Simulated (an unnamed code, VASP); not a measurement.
# Si2Ni: VASP beside the unnamed code, part 2 of 2

One calculation is typed for both programs; each brings its own data sets. How far apart do they land? The cell is taken from a series of runs on this material, whose earlier steps may have relaxed, scaled, displaced or heated it; both programs get it as it stands.

VASP 6.6.1 and the unnamed code.

So far: The structure; the unnamed code: zone-centre phonons, PBEsol.

### 3. VASP: zone-centre phonons, PBEsol

Level of this step: PBEsol, no spin polarisation; plane waves and PAW (Si, Ni) (VASP).

The same cell, functional, mesh and smearing now go to VASP, with its own data sets.

Lines of VASP's logs that name or quote its potential files are left out.

INCAR reads:

```
SYSTEM = Si2Ni
PREC = Accurate
ENCUT = 600
EDIFF = 1E-08
NELM = 120
ISMEAR = 1
SIGMA = 0.2
LREAL = .FALSE.
ALGO = Normal
GGA = PS
NBANDS = 15
LASPH = .TRUE.
LORBIT = 11
LWAVE = .FALSE.
LCHARG = .FALSE.
ISIF = 2
IBRION = 8
GGA_COMPAT = .FALSE.
KPAR = 2
```

POSCAR reads:

```
Si2Ni
1.0
    0.0000000000      2.7062760505      2.6678457652
    2.7062760505      0.0000000000      2.6678457652
    2.7062760505      2.7062760505      0.0000000000
Si Ni
2 1
Direct
    0.2500000000      0.2500000000      0.2500000000
    0.7500000000      0.7500000000      0.7500000000
    0.0000000000      0.0000000000      0.0000000000
```

KPOINTS reads:

```
Automatic mesh
0
Gamma
16 16 16
0 0 0
```

The projector-augmented-wave data sets are Si and Ni (PBE family, release 64).

The run is started by

```sh
> mpirun -np 2 vasp_std
```

Numbers of over 12 decimals in the logs are rounded to 6 here.

Output:

```text
[banner, memory and clock lines left out]
running    2 mpi-ranks, on    1 nodes
 distrk:  each k-point on    1 cores,    2 groups
 distr:  one band on    1 cores,    1 groups

 POSCAR found type information on POSCAR SiNi
 POSCAR found :  2 types and       3 ions
|                                                                             |
|               ----> ADVICE to this user running VASP <----                  |
|                                                                             |
|     You enforced a specific xc type in the INCAR file but a different       |
|     [... a line on the potential file left out ...]
|     I HOPE YOU KNOW WHAT YOU ARE DOING!                                     |
|                                                                             |

 LDA part: xc-table for (Slater+PW92), standard interpolation
 POSCAR, INCAR and KPOINTS ok, starting setup
 FFT: planning ... GRIDC
 FFT: planning ... GRID_SOFT
 FFT: planning ... GRID
 WAVECAR not read
 entering main loop
       N       E                     dE             d eps       ncg     rms          rms(c)
DAV:   1     0.719859771655E+02    0.71986E+02   -0.86353E+03 10478   0.138E+03
DAV:   2    -0.171972804030E+02   -0.89183E+02   -0.82251E+02 11226   0.243E+02
DAV:   3    -0.211985549694E+02   -0.40013E+01   -0.39158E+01 13687   0.560E+01
DAV:   4    -0.212662233147E+02   -0.67668E-01   -0.67577E-01 12478   0.675E+00
DAV:   5    -0.212679789759E+02   -0.17557E-02   -0.17554E-02 13934   0.116E+00    0.173E+01
DAV:   6    -0.262097134258E+02   -0.49417E+01   -0.47933E+01 11324   0.167E+02    0.257E+01
DAV:   7    -0.191302256480E+02    0.70795E+01   -0.14343E+01 13188   0.103E+02    0.403E+00
DAV:   8    -0.190331165590E+02    0.97109E-01   -0.20169E+00 15333   0.228E+01    0.272E+00
DAV:   9    -0.189831062821E+02    0.50010E-01   -0.28839E-01 12937   0.101E+01    0.698E-01
DAV:  10    -0.189802207443E+02    0.28855E-02   -0.11110E-02 14616   0.221E+00    0.300E-01
DAV:  11    -0.189800622642E+02    0.15848E-03   -0.11127E-03 16323   0.335E-01    0.608E-02
DAV:  12    -0.189800813689E+02   -0.19105E-04   -0.38421E-05 12942   0.696E-02    0.255E-02
DAV:  13    -0.189800754409E+02    0.59279E-05   -0.17987E-05 13912   0.109E-01    0.549E-03
DAV:  14    -0.189800753739E+02    0.67013E-07   -0.15577E-06 12017   0.114E-02    0.307E-03
DAV:  15    -0.189800753837E+02   -0.97930E-08   -0.23579E-07 14807   0.112E-02    0.386E-04
DAV:  16    -0.189800754289E+02   -0.45249E-07   -0.33658E-08 10728   0.128E-03    0.234E-04
DAV:  17    -0.189800754309E+02   -0.19365E-08   -0.25912E-10  6873   0.186E-04
   1 F= -.18980075E+02 E0= -.18979966E+02  d E =-.328939E-03
 Linear response reoptimize wavefunctions to high precision
DAV:   1    -0.189800754318E+02   -0.90654E-09   -0.95058E-11  7244   0.164E-04
DAV:   2    -0.189800754318E+02   -0.84128E-11   -0.52165E-11  6341   0.768E-05
 Linear response DOF=           4
 Linear response progress:
  Degree of freedom:   1/  4
       N       E                     dE             d eps       ncg     rms          rms(c)
RMM:   1    -0.201523990190E-01   -0.20152E-01    0.29175E-02 82832   0.121E+00
RMM:   2    -0.175826666392E-01    0.25697E-02   -0.11605E-03 49073   0.530E-01    0.919E-02
RMM:   3    -0.177464367675E-01   -0.16377E-03   -0.43295E-04 55520   0.149E-01    0.503E-02
RMM:   4    -0.178957903547E-01   -0.14935E-03   -0.59815E-05 52429   0.572E-02    0.800E-03
RMM:   5    -0.178846231623E-01    0.11167E-04   -0.39094E-06 57476   0.151E-02    0.478E-03
RMM:   6    -0.178710381310E-01    0.13585E-04   -0.57818E-07 58142   0.550E-03    0.826E-04
RMM:   7    -0.178737006674E-01   -0.26625E-05   -0.36885E-08 53410   0.240E-03    0.727E-04
RMM:   8    -0.178754610434E-01   -0.17604E-05    0.82272E-09 53720   0.124E-03    0.356E-04
RMM:   9    -0.178742273719E-01    0.12337E-05   -0.16663E-09 57768   0.427E-04    0.477E-05
RMM:  10    -0.178742030520E-01    0.24320E-07    0.14108E-09 60116   0.113E-04    0.141E-05
RMM:  11    -0.178741643682E-01    0.38684E-07    0.81276E-10 59985   0.349E-05    0.660E-06
RMM:  12    -0.178741646663E-01   -0.29810E-09    0.29601E-10 60689   0.131E-05    0.194E-06
 first order change of Fermi-energy  -0.22480E-04
 force on displaced ion       1 direction 1 :  -8.016   0.000   0.000
 Linear response progress:
  Degree of freedom:   2/  4
       N       E                     dE             d eps       ncg     rms          rms(c)
RMM:   1    -0.201146949302E-01   -0.20115E-01    0.31970E-02 46519   0.121E+00
RMM:   2    -0.176454719619E-01    0.24692E-02   -0.12308E-03 27728   0.525E-01    0.942E-02
RMM:   3    -0.178002320330E-01   -0.15476E-03   -0.42650E-04 31223   0.148E-01    0.512E-02
RMM:   4    -0.179524022356E-01   -0.15217E-03   -0.60791E-05 29753   0.569E-02    0.826E-03
RMM:   5    -0.179413458338E-01    0.11056E-04   -0.38777E-06 32364   0.150E-02    0.476E-03
RMM:   6    -0.179299904977E-01    0.11355E-04   -0.71891E-07 30398   0.694E-03    0.218E-03
RMM:   7    -0.179306668119E-01   -0.67631E-06   -0.18061E-08 28280   0.428E-03    0.597E-04
RMM:   8    -0.179334047678E-01   -0.27380E-05   -0.31805E-08 32637   0.117E-03    0.352E-04
RMM:   9    -0.179326391957E-01    0.76557E-06   -0.14797E-08 33133   0.402E-04    0.782E-05
RMM:  10    -0.179325412477E-01    0.97948E-07   -0.99751E-09 33831   0.137E-04    0.283E-05
RMM:  11    -0.179324409915E-01    0.10026E-06   -0.12948E-08 31866   0.634E-05    0.663E-06
RMM:  12    -0.179324482856E-01   -0.72941E-08   -0.12090E-08 34355   0.211E-05    0.262E-06
 first order change of Fermi-energy  -0.42441E-04
 force on displaced ion       1 direction 3 :   0.000   0.000  -8.556
 Linear response progress:
  Degree of freedom:   3/  4
       N       E                     dE             d eps       ncg     rms          rms(c)
RMM:   1    -0.192111938385E+00   -0.19211E+00   -0.11116E-01 29174   0.255E+00
RMM:   2    -0.188065489086E+00    0.40464E-02   -0.24483E-03 26470   0.618E-01    0.205E-01
RMM:   3    -0.187884350879E+00    0.18114E-03   -0.33147E-04 29442   0.138E-01    0.121E-01
RMM:   4    -0.188488208696E+00   -0.60386E-03   -0.37892E-04 31090   0.136E-01    0.764E-03
RMM:   5    -0.188446151551E+00    0.42057E-04   -0.65152E-06 31971   0.253E-02    0.436E-03
RMM:   6    -0.188432138325E+00    0.14013E-04   -0.59734E-07 32396   0.588E-03    0.120E-03
RMM:   7    -0.188426091649E+00    0.60467E-05   -0.43460E-08 29519   0.244E-03    0.730E-04
RMM:   8    -0.188421221210E+00    0.48704E-05   -0.10863E-08 30071   0.118E-03    0.234E-04
RMM:   9    -0.188419126786E+00    0.20944E-05   -0.10783E-09 33033   0.378E-04    0.336E-05
RMM:  10    -0.188418893776E+00    0.23301E-06    0.77951E-10 33828   0.840E-05    0.143E-05
RMM:  11    -0.188418832287E+00    0.61489E-07    0.75210E-10 33844   0.288E-05    0.391E-06
RMM:  12    -0.188418797701E+00    0.34586E-07    0.79535E-11 34079   0.109E-05    0.128E-06
RMM:  13    -0.188418805319E+00   -0.76179E-08    0.27902E-10 32666   0.670E-06    0.355E-07
 first order change of Fermi-energy  -0.98091E-05
 force on displaced ion       3 direction 1 : -10.347   0.000   0.000
 Linear response progress:
  Degree of freedom:   4/  4
       N       E                     dE             d eps       ncg     rms          rms(c)
RMM:   1    -0.191814370994E+00   -0.19181E+00   -0.11024E-01 16469   0.254E+00
RMM:   2    -0.187967597699E+00    0.38468E-02   -0.24103E-03 14872   0.614E-01    0.204E-01
RMM:   3    -0.187790780701E+00    0.17682E-03   -0.32631E-04 16536   0.137E-01    0.120E-01
RMM:   4    -0.188406013625E+00   -0.61523E-03   -0.37747E-04 17371   0.136E-01    0.768E-03
RMM:   5    -0.188364035874E+00    0.41978E-04   -0.67183E-06 17889   0.260E-02    0.554E-03
RMM:   6    -0.188357281088E+00    0.67548E-05   -0.69500E-07 15837   0.964E-03    0.371E-03
RMM:   7    -0.188340864197E+00    0.16417E-04   -0.30077E-07 18099   0.498E-03    0.598E-04
RMM:   8    -0.188336274661E+00    0.45895E-05   -0.12805E-08 18544   0.102E-03    0.263E-04
RMM:   9    -0.188333491177E+00    0.27835E-05   -0.16004E-09 17796   0.281E-04    0.390E-05
RMM:  10    -0.188333133814E+00    0.35736E-06   -0.16744E-09 19076   0.794E-05    0.119E-05
RMM:  11    -0.188333101994E+00    0.31819E-07   -0.77672E-11 18727   0.311E-05    0.413E-06
RMM:  12    -0.188333063612E+00    0.38382E-07   -0.61449E-10 19137   0.116E-05    0.105E-06
RMM:  13    -0.188333066259E+00   -0.26469E-08   -0.19226E-10 18116   0.644E-06    0.319E-07
 first order change of Fermi-energy  -0.59262E-03
 force on displaced ion       3 direction 3 :   0.000   0.000 -10.209
 Linear response finished
```

From OUTCAR (step 3):

```text
ion  position               nearest neighbor table
   1  0.250  0.250  0.250-   3 2.33   3 2.33   3 2.33   3 2.33   2 2.67   2 2.67   2 2.71   2 2.71
                             2 2.71   2 2.71
   2  0.750  0.750  0.750-   3 2.33   3 2.33   3 2.33   3 2.33   1 2.67   1 2.67   1 2.71   1 2.71
                             1 2.71   1 2.71
   3  0.000  0.000  0.000-   2 2.33   1 2.33   2 2.33   1 2.33   2 2.33   2 2.33   1 2.33   1 2.33

  LATTYP: Found a body centered tetragonal cell.
 ALAT       =     3.8272522941
 C/A-ratio  =     1.3941311208

 Subroutine GETGRP returns: Found 16 space group operations
 (whereof 16 operations were pure point group operations)

The static configuration has the point symmetry D_4h.

 Found    349 irreducible k-points:

   k-points           NKPTS =    349   k-points in BZ     NKDIM =    349   number of bands    NBANDS=     15

   dimension x,y,z NGX =    30 NGY =   30 NGZ =   32
   dimension x,y,z NGXF=    60 NGYF=   60 NGZF=   64

   ENCUT  =  600.0 eV  44.10 Ry    6.64 a.u.   7.59  7.59  7.64*2*pi/ulx,y,z

   NELECT =      18.0000    total number of electrons

 k-points in reciprocal lattice and weights: Automatic mesh
   0.00000000  0.00000000  0.00000000       0.000
   0.06250000 -0.00000000  0.00000000       0.002
   0.12500000 -0.00000000  0.00000000       0.002
   0.18750000 -0.00000000  0.00000000       0.002
   0.25000000 -0.00000000  0.00000000       0.002
   0.31250000 -0.00000000  0.00000000       0.002
   0.37500000 -0.00000000  0.00000000       0.002
   0.43750000 -0.00000000  0.00000000       0.002
   0.50000000 -0.00000000  0.00000000       0.001
[...]
-0.31250000  0.18750000  0.50000000       0.001
  -0.25000000  0.25000000  0.50000000       0.000

 average (electrostatic) potential at core
       1 -79.4910       2 -79.4910       3 -82.0190

  Total        0.0340147      0.0340147      0.2123085      0.0000000     -0.0000000      0.0000000
  in kB        1.3945764      1.3945764      8.7044853      0.0000000     -0.0000000      0.0000000
  external PRESSURE =       3.8312127 kB  Pullay stress =       0.0000000 kB

  energy-cutoff  :      600.00
  volume of cell :       39.08
      direct lattice vectors                 reciprocal lattice vectors
     0.000000000  2.706276051  2.667845765    -0.184755727  0.184755727  0.187417131
     2.706276051  0.000000000  2.667845765     0.184755727 -0.184755727  0.187417131
     2.706276051  2.706276051  0.000000000     0.184755727  0.184755727 -0.187417131

 POSITION                                       TOTAL-FORCE (eV/Angst)
 -----------------------------------------------------------------------------------
      1.35314      1.35314      1.33392         0.000000      0.000000      0.000000
      4.05941      4.05941      4.00177         0.000000     -0.000000     -0.000000
      0.00000      0.00000      0.00000        -0.000000     -0.000000     -0.000000
 -----------------------------------------------------------------------------------
    total drift:                                0.000000     -0.000000     -0.000000

 Eigenvectors and eigenvalues of the dynamical matrix
 ----------------------------------------------------

   1 f  =   10.223580 THz    64.236647 2PiTHz  341.021918 cm-1    42.281310 meV
             X         Y         Z           dx          dy          dz
      1.353138  1.353138  1.333923     0.000000    0.000000    0.707107
      4.059414  4.059414  4.001769     0.000000   -0.000000   -0.707107
      0.000000  0.000000  0.000000    -0.000000   -0.000000   -0.000000

   2 f  =    9.720355 THz    61.074789 2PiTHz  324.236127 cm-1    40.200138 meV
             X         Y         Z           dx          dy          dz
      1.353138  1.353138  1.333923     0.701210    0.091127    0.000000
      4.059414  4.059414  4.001769    -0.701210   -0.091127   -0.000000
      0.000000  0.000000  0.000000     0.000000   -0.000000   -0.000000

   3 f  =    9.720355 THz    61.074789 2PiTHz  324.236127 cm-1    40.200138 meV
             X         Y         Z           dx          dy          dz
      1.353138  1.353138  1.333923     0.091127   -0.701210    0.000000
      4.059414  4.059414  4.001769    -0.091127    0.701210   -0.000000
      0.000000  0.000000  0.000000     0.000000   -0.000000   -0.000000

   4 f  =    9.387004 THz    58.980286 2PiTHz  313.116749 cm-1    38.821512 meV
             X         Y         Z           dx          dy          dz
      1.353138  1.353138  1.333923     0.000000    0.505468    0.000000
      4.059414  4.059414  4.001769     0.000000    0.505468    0.000000
      0.000000  0.000000  0.000000    -0.000000   -0.699288   -0.000000

   5 f  =    9.387004 THz    58.980286 2PiTHz  313.116749 cm-1    38.821512 meV
             X         Y         Z           dx          dy          dz
      1.353138  1.353138  1.333923     0.505468   -0.000000   -0.000000
      4.059414  4.059414  4.001769     0.505468   -0.000000    0.000000
      0.000000  0.000000  0.000000    -0.699288    0.000000    0.000000

   6 f  =    9.322588 THz    58.575550 2PiTHz  310.968077 cm-1    38.555110 meV
             X         Y         Z           dx          dy          dz
      1.353138  1.353138  1.333923    -0.000000    0.000000   -0.505386
      4.059414  4.059414  4.001769    -0.000000    0.000000   -0.505386
      0.000000  0.000000  0.000000    -0.000000   -0.000000    0.699407

   7 f/i=    0.000246 THz     0.001545 2PiTHz    0.008201 cm-1     0.001017 meV
             X         Y         Z           dx          dy          dz
      1.353138  1.353138  1.333923     0.008792   -0.494393    0.000000
      4.059414  4.059414  4.001769     0.008792   -0.494393    0.000000
      0.000000  0.000000  0.000000     0.012710   -0.714727    0.000000

   8 f/i=    0.000246 THz     0.001545 2PiTHz    0.008201 cm-1     0.001017 meV
             X         Y         Z           dx          dy          dz
      1.353138  1.353138  1.333923     0.494393    0.008792   -0.000000
      4.059414  4.059414  4.001769     0.494393    0.008792   -0.000000
      0.000000  0.000000  0.000000     0.714727    0.012710   -0.000000

   9 f/i=    0.001301 THz     0.008173 2PiTHz    0.043389 cm-1     0.005380 meV
             X         Y         Z           dx          dy          dz
      1.353138  1.353138  1.333923     0.000000    0.000000    0.494555
      4.059414  4.059414  4.001769     0.000000    0.000000    0.494555
      0.000000  0.000000  0.000000     0.000000    0.000000    0.714724

 ELASTIC MODULI CONTR FROM IONIC RELAXATION (kBar)
 Direction    XX          YY          ZZ          XY          YZ          ZX
 --------------------------------------------------------------------------------
 XX           0.0000      0.0000      0.0000      0.0000      0.0000      0.0000
 YY           0.0000      0.0000      0.0000      0.0000      0.0000      0.0000
 ZZ           0.0000      0.0000      0.0000      0.0000      0.0000      0.0000
 XY           0.0000      0.0000      0.0000   -388.7112     -0.0000     -0.0000
 YZ           0.0000      0.0000      0.0000     -0.0000   -396.1333      0.0000
 ZX           0.0000      0.0000      0.0000     -0.0000      0.0000   -389.7075
 --------------------------------------------------------------------------------
```

This run has no spin polarisation, so a moment on Ni, if there is one, isn't seen.

### 4. Side by side

Known differences besides the potentials themselves: the data sets hold 26 valence electrons in the unnamed code (on its PAW soft_1 files) and 18 in VASP; the cutoff is 420 eV in the unnamed code and 600 eV in VASP; the unnamed code makes its cores anew for this functional, VASP keeps those of its PBE data sets. Total energies have different zeros and are not compared.

Both answers:

```tsv
quantity	unnamed code	VASP	difference
optical mode 1 (cm⁻¹)	310.3	311.0	-0.21 %
optical mode 2 to 3 (cm⁻¹)	312.3	313.1	-0.26 %
optical mode 4 to 5 (cm⁻¹)	325.1	324.2	+0.25 %
optical mode 6 (cm⁻¹)	342.1	341.0	+0.30 %
```

Modes are paired by rising frequency, not by their patterns, so a pair may set unlike modes beside each other; they are those without the splitting of longitudinal modes.

### 5. Outcome

```yaml
r_m_s_difference_of_the_optical_zone_centre_modes_each_program_s_sorted_by_frequency_zone_centre_phonons_pbesol: 0.83 cm⁻¹
```

The r.m.s. difference of the optical zone-centre modes, each program's sorted by frequency is 0.83 cm⁻¹ (zone-centre phonons, PBEsol). The data sets hold unlike numbers of valence electrons (26 in the unnamed code and 18 in VASP), so part of the differences may come from the potentials. Such differences can come from data sets, numerical settings and the points named under the comparisons, not from the functional's error against experiment.

[Lines on the potential files, build, host, timing and source positions are cut from VASP's logs without a mark.]

[Logs are printed without paths, hosts, clocks, repeated set-up lines and the standing remarks that a program may print on its own settings, such as how far it seeks lower states.]

[Hosts, paths, dates, database ids (printed as entryN), source tags and the programs' standing remarks are cut or masked in the printed files.]

[VASP runs that did not converge can be left out without a line of their own.]
